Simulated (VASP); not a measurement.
# CuI (Marshite) (F-43m) in VASP: vibrations by perturbation theory with LDA

Aim: the vibrations by perturbation theory of CuI (Marshite) with LDA.

All numbers are computed with VASP 6.6.1; they aren't measurements. Logs are shortened: lines on timing, memory, paths and dates and some standing lists are left out, and cuts for length are marked.

### 1 The cell of the first run

The structure is cubic, space group F-43m (No. 216). The conventional cell has a = 5.862 Å, b = 5.862 Å, c = 5.862 Å, α = 90.00°, β = 90.00°, γ = 90.00°. Cu (site symmetry -43m) has 4 I at 2.54 Å within 3.3 Å. I (site symmetry -43m) has 4 Cu at 2.54 Å within 3.3 Å.

### 2 Vibrations by perturbation theory, LDA

INCAR

```
SYSTEM = CuI
PREC = Accurate
ENCUT = 520
EDIFF = 1E-8
ISMEAR = 0
SIGMA = 0.01
LREAL = .False.
LASPH = .True.
NELM = 80
ALGO = Normal
ISIF = 2
LWAVE = .False.
LCHARG = .False.
IBRION = 8
NSW = 1
LEPSILON = .True.
```

KPOINTS

```
Automatic mesh
0
Gamma
  8 8 8
  0 0 0
```

POSCAR

```
CuI
1.0
    0.0000000000      2.9310411546      2.9310411546
    2.9310411546      0.0000000000      2.9310411546
    2.9310411546      2.9310411546      0.0000000000
Cu I
1 1
Direct
    0.2500000000      0.2500000000      0.2500000000
    0.0000000000      0.0000000000      0.0000000000
```

Potentials or basis: VASP PAW LDA potentials, release 64 (Cu, I).

Launch:

```bash
cat potpaw_LDA.64/Cu/POTCAR potpaw_LDA.64/I/POTCAR > POTCAR
mpirun -np 1 vasp_std > vasp.out
```

OUTCAR:

```text
SYSTEM = CuI
   PREC = Accurate
   ENCUT = 520
   EDIFF = 1E-8
   ISMEAR = 0
   LREAL = .False.
   LASPH = .True.
   NELM = 80
   ISIF = 2
   IBRION = 8
   NSW = 1
   LEPSILON = .True.

 ion  position               nearest neighbor table
   1  0.250  0.250  0.250-   2 2.54   2 2.54   2 2.54   2 2.54
   2  0.000  0.000  0.000-   1 2.54   1 2.54   1 2.54   1 2.54

  LATTYP: Found a face centered cubic cell.
 ALAT       =     5.8620823092

  Lattice vectors:

 A1 = (   0.0000000000,   2.9310411546,   2.9310411546)
 A2 = (   2.9310411546,   0.0000000000,   2.9310411546)
 A3 = (   2.9310411546,   2.9310411546,   0.0000000000)

Analysis of symmetry for initial positions (statically):
=====================================================================
 Subroutine PRICEL returns:
 Original cell was already a primitive cell.

 Routine SETGRP: Setting up the symmetry group for a
 face centered cubic supercell.

 Subroutine GETGRP returns: Found 24 space group operations
 (whereof 24 operations were pure point group operations)
 out of a pool of 48 trial point group operations.

The static configuration has the point symmetry T_d .

Analysis of symmetry for dynamics (positions and initial velocities):
=====================================================================
 Subroutine PRICEL returns:
 Original cell was already a primitive cell.

 Routine SETGRP: Setting up the symmetry group for a
 face centered cubic supercell.

 Subroutine GETGRP returns: Found 24 space group operations
 (whereof 24 operations were pure point group operations)
 out of a pool of 48 trial point group operations.

The dynamic configuration has the point symmetry T_d .

 Subroutine INISYM returns: Found 24 space group operations
 (whereof 24 operations are pure point group operations),
 and found     1 'primitive' translations

----------------------------------------------------------------------------------------

                                     Primitive cell

  volume of cell :      50.3612

  direct lattice vectors                    reciprocal lattice vectors
     0.000000000  2.931041155  2.931041155    -0.170587847  0.170587847  0.170587847
     2.931041155  0.000000000  2.931041155     0.170587847 -0.170587847  0.170587847
     2.931041155  2.931041155  0.000000000     0.170587847  0.170587847 -0.170587847

  length of vectors
     4.145118153  4.145118153  4.145118153     0.295466818  0.295466818  0.295466818

  position of ions in fractional coordinates (direct lattice)
     0.250000000  0.250000000  0.250000000
     0.000000000  0.000000000  0.000000000

  ion indices of the primitive-cell ions
   primitive index   ion index
                 1           1
                 2           2

----------------------------------------------------------------------------------------

 KPOINTS: Automatic mesh

Automatic generation of k-mesh.
 Grid dimensions read from file:
 generate k-points for:    8    8    8

 Generating k-lattice:

  Cartesian coordinates                     Fractional coordinates (reciprocal lattice)
    -0.021323481  0.021323481  0.021323481     0.125000000  0.000000000  0.000000000
[... 532 lines left out ...]
  ---------------------------------------------------
  ---------------------------------------------------
  free energy    TOTEN  =        -0.86905180 eV

  energy without entropy =       -0.86905180

------------------------ aborting loop because EDIFF is reached ----------------------------------------

--------------------------------------- Ionic step        2  -------------------------------------------

------------------------ aborting loop because EDIFF is reached ----------------------------------------

--------------------------------------- Ionic step        3  -------------------------------------------

------------------------ aborting loop because EDIFF is reached ----------------------------------------

 PIEZOELECTRIC TENSOR FIELD DIRECTION 3  (e Angst)
 -----------------------------------------------------------------------------
    -0.00341  0.94773  0.00000           (  0.00000 -0.09654  0.00000)
     0.94773 -0.00341  0.00000           ( -0.09654  0.00000  0.00000)
     0.00000  0.00000  0.00200           (  0.00000  0.00000 -0.00001)

 PIEZOELECTRIC TENSOR FIELD DIRECTION 3  (C/m^2)
 -----------------------------------------------------------------------------
    -0.00109  0.30151  0.00000
     0.30151 -0.00109  0.00000
     0.00000  0.00000  0.00064

--------------------------------------- Ionic step        4  -------------------------------------------

------------------------ aborting loop because EDIFF is reached ----------------------------------------

[... ionic steps 5 to 6 ...]

--------------------------------------- Ionic step        7  -------------------------------------------

 Free energy of the ion-electron system (eV)
  ---------------------------------------------------
  ---------------------------------------------------
  free energy    TOTEN  =        -0.07797295 eV

  energy without entropy =       -0.07797295

------------------------ aborting loop because EDIFF is reached ----------------------------------------

 INTERNAL STRAIN TENSOR  FOR ION    2  DIRECTION 1   (eV/Angst):
 -----------------------------------------------------------------------------
    -0.01173  0.00000  0.00000
     0.00000  0.01694  4.87810
     0.00000  4.87810  0.01694

 MACROSCOPIC STATIC DIELECTRIC TENSOR (including local field effects in DFT)
 ------------------------------------------------------
           6.970494     0.000000     0.000000
           0.000000     6.970494     0.000000
          -0.000000     0.000000     6.970494
 ------------------------------------------------------

 PIEZOELECTRIC TENSOR (including local field effects)  for field in x, y, z        (e  Angst)
          XX          YY          ZZ          XY          YZ          ZX
  --------------------------------------------------------------------------------
  x     0.00000     0.00000     0.00000     0.00000     0.98708     0.00000
  y    -0.00000     0.00000    -0.00000     0.00000     0.00000     0.98708
  z    -0.00000     0.00000     0.00000     0.98708     0.00000     0.00000

 PIEZOELECTRIC TENSOR (including local field effects)  for field in x, y, z        (C/m^2)
          XX          YY          ZZ          XY          YZ          ZX
  --------------------------------------------------------------------------------
  x     0.00000     0.00000     0.00000     0.00000     0.31403     0.00000
  y    -0.00000     0.00000    -0.00000     0.00000     0.00000     0.31403
  z    -0.00000     0.00000     0.00000     0.31403     0.00000     0.00000

 BORN EFFECTIVE CHARGES (including local field effects) (in |e|, cummulative output)
 ---------------------------------------------------------------------------------
 ion    1
    1     0.98468     0.00000     0.00000
    2     0.00000     0.98468     0.00000
    3     0.00000    -0.00000     0.98468
 ion    2
    1    -0.98468     0.00000     0.00000
    2    -0.00000    -0.98468    -0.00000
    3    -0.00000     0.00000    -0.98468

 INTERNAL STRAIN TENSOR FOR ION    2 for displacements in x,y,z  (eV/Angst):
          X           Y           Z          XY          YZ          ZX
  --------------------------------------------------------------------------------
  x     0.00000     0.00000     0.00000     0.00000     4.87810     0.00000
  y     0.00000     0.00000     0.00000     0.00000     0.00000     4.87810
  z     0.00000     0.00000     0.00000     4.87810     0.00000     0.00000

 SECOND DERIVATIVES (NOT SYMMETRIZED)
 ------------------------------------
               1X          1Y          1Z          2X          2Y          2Z
  1X    -3.744997    0.000000    0.000000    3.744997    0.000000    0.000000
  1Y     0.000000   -3.744997    0.000000    0.000000    3.744997    0.000000
  1Z     0.000000    0.000000   -3.744997    0.000000    0.000000    3.744997
  2X     3.787585    0.000000    0.000000   -3.787585    0.000000    0.000000
  2Y     0.000000    3.787585    0.000000    0.000000   -3.787585    0.000000
  2Z     0.000000    0.000000    3.787585    0.000000    0.000000   -3.787585

 Eigenvectors and eigenvalues of the dynamical matrix
 ----------------------------------------------------

   1 f  =    4.658103 THz    29.267726 2PiTHz  155.377600 cm-1    19.264359 meV
             X         Y         Z           dx          dy          dz
      1.465521  1.465521  1.465521    -0.814749    0.000000    0.000000
      0.000000  0.000000  0.000000     0.579813    0.000000    0.000000
[... 21 lines left out ...]
   6 f/i=    0.012441 THz     0.078171 2PiTHz    0.414995 cm-1     0.051453 meV
             X         Y         Z           dx          dy          dz
      1.465521  1.465521  1.465521     0.000000    0.000000   -0.579813
      0.000000  0.000000  0.000000     0.000000    0.000000   -0.814749

--------------------------------------------------------------------------------------------------------

 MACROSCOPIC STATIC DIELECTRIC TENSOR IONIC CONTRIBUTION
 ------------------------------------------------------
           0.924995     0.000000     0.000000
           0.000000     0.924995    -0.000000
           0.000000    -0.000000     0.924995
 ------------------------------------------------------

 ELASTIC MODULI CONTR FROM IONIC RELAXATION (kBar)
 Direction    XX          YY          ZZ          XY          YZ          ZX
 --------------------------------------------------------------------------------
 XX          -0.0000     -0.0000     -0.0000     -0.0000      0.0000     -0.0000
 YY          -0.0000     -0.0000     -0.0000     -0.0000     -0.0000      0.0000
 ZZ          -0.0000     -0.0000     -0.0000      0.0000     -0.0000     -0.0000
 XY          -0.0000     -0.0000      0.0000   -215.2426     -0.0000      0.0000
 YZ           0.0000     -0.0000     -0.0000     -0.0000   -215.2426     -0.0000
 ZX          -0.0000      0.0000     -0.0000      0.0000     -0.0000   -215.2426
 --------------------------------------------------------------------------------

 PIEZOELECTRIC TENSOR IONIC CONTR  for field in x, y, z        (C/m^2)
          XX          YY          ZZ          XY          YZ          ZX
  --------------------------------------------------------------------------------
  x     0.00000    -0.00000    -0.00000    -0.00000    -0.41986    -0.00000
  y    -0.00000     0.00000    -0.00000     0.00000    -0.00000    -0.41986
  z    -0.00000    -0.00000     0.00000    -0.41986    -0.00000     0.00000
```

Wall time 6.6 min (1 thread of Intel Xeon Platinum 8488C (Sapphire Rapids), shared host); peak memory 0.3 GiB.

What came out:

```
Electronic dielectric tensor (diagonal)                 : 6.97
Born charges (mean of the diagonal)                     : Cu +0.98; I -0.98 e
Highest phonon frequency at Γ, LO-TO splitting left out : 155 cm⁻¹
```

Phonon frequencies in cm⁻¹ (negative: imaginary):
```tsv
q point	frequencies
(0.000, 0.000, 0.000)	0 0 0 155 155 155
```

Electronic dielectric tensor:
```
6.97 0.00 0.00
0.00 6.97 0.00
0.00 0.00 6.97
```

Born effective charge tensors (e):
atom 1, Cu
```
0.98 0.00 0.00
0.00 0.98 0.00
0.00 0.00 0.98
```
atom 2, I
```
-0.98  0.00  0.00
 0.00 -0.98  0.00
 0.00  0.00 -0.98
```

Caveat: spin-orbit coupling is left out, which moves the levels of the heavy elements.
